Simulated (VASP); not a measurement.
Set up this calculation in VASP 6.6.1, as the native input.

```
Task                   : single point
Functional             : PBEsol
Potentials or basis    : VASP PAW PBE potentials, release 64 (Si)
Cutoff                 : 500 eV
k mesh                 : 3 × 3 × 2
Occupations            : methfessel-paxton, width 0.0748 eV
Spin                   : no spin polarisation
Dipole correction      : no
Further INCAR settings : ALGO = Normal; EDIFF = 1e-06; NBANDS = 16
```

The structure of Si lies in POSCAR:

```
Si
1.0
    3.8313170000      0.0000000000      0.0000000000
   -1.9156590000      3.3180180000      0.0000000000
    0.0000000000      0.0000000000      6.3326220000
Si
4
Direct
    0.3333333333      0.6666666667      0.0630090000
    0.6666666667      0.3333333333      0.5630100000
    0.3333333333      0.6666666667      0.4369910000
    0.6666666667      0.3333333333      0.9369900000
```

One way to write it, as run:

INCAR

```
ALGO     = Normal         # electronic algorithm
EDIFF    = 1E-6           # SCF threshold, eV
ENCUT    = 500            # plane-wave cutoff, eV
GGA      = PS             # functional
GGA_COMPAT= F            
ISIF     = 2              # what is computed and relaxed
ISMEAR   = 1              # smearing method
LASPH    = T              # aspherical terms in the spheres
LCHARG   = F              # write CHGCAR
LREAL    = F              # projectors in reciprocal space
LWAVE    = F              # write WAVECAR
NBANDS   = 16             # bands
NELM     = 120            # most SCF steps
PREC     = Accurate       # precision mode
SIGMA    = 0.0748         # smearing width, eV
```

KPOINTS

```
k-points
0
Gamma
  3 3 2
```

Potentials or basis: VASP PAW PBE potentials, release 64 (Si).

The run is started by

```sh
$ cat potpaw_PBE.64/Si/POTCAR > POTCAR
$ mpirun -np 1 vasp_std > vasp.out
```

Results of the run:

* Pressure: 0.9 GPa
* Largest force: 0.121 eV/Å
* Band gap on the k mesh: 0.58 eV, indirect (least direct gap 0.92 eV)

Caveat: the k points lie up to 0.63 Å⁻¹ apart; the PAW data sets were made with another functional, which shifts forces and pressure a little.

Run time: 8.8 s on 1 thread of Intel(R) Xeon(R) Platinum 8259CL CPU @ 2.50GHz (Skylake/Cascade Lake), with other jobs on the host, peak memory 0.17 GiB.
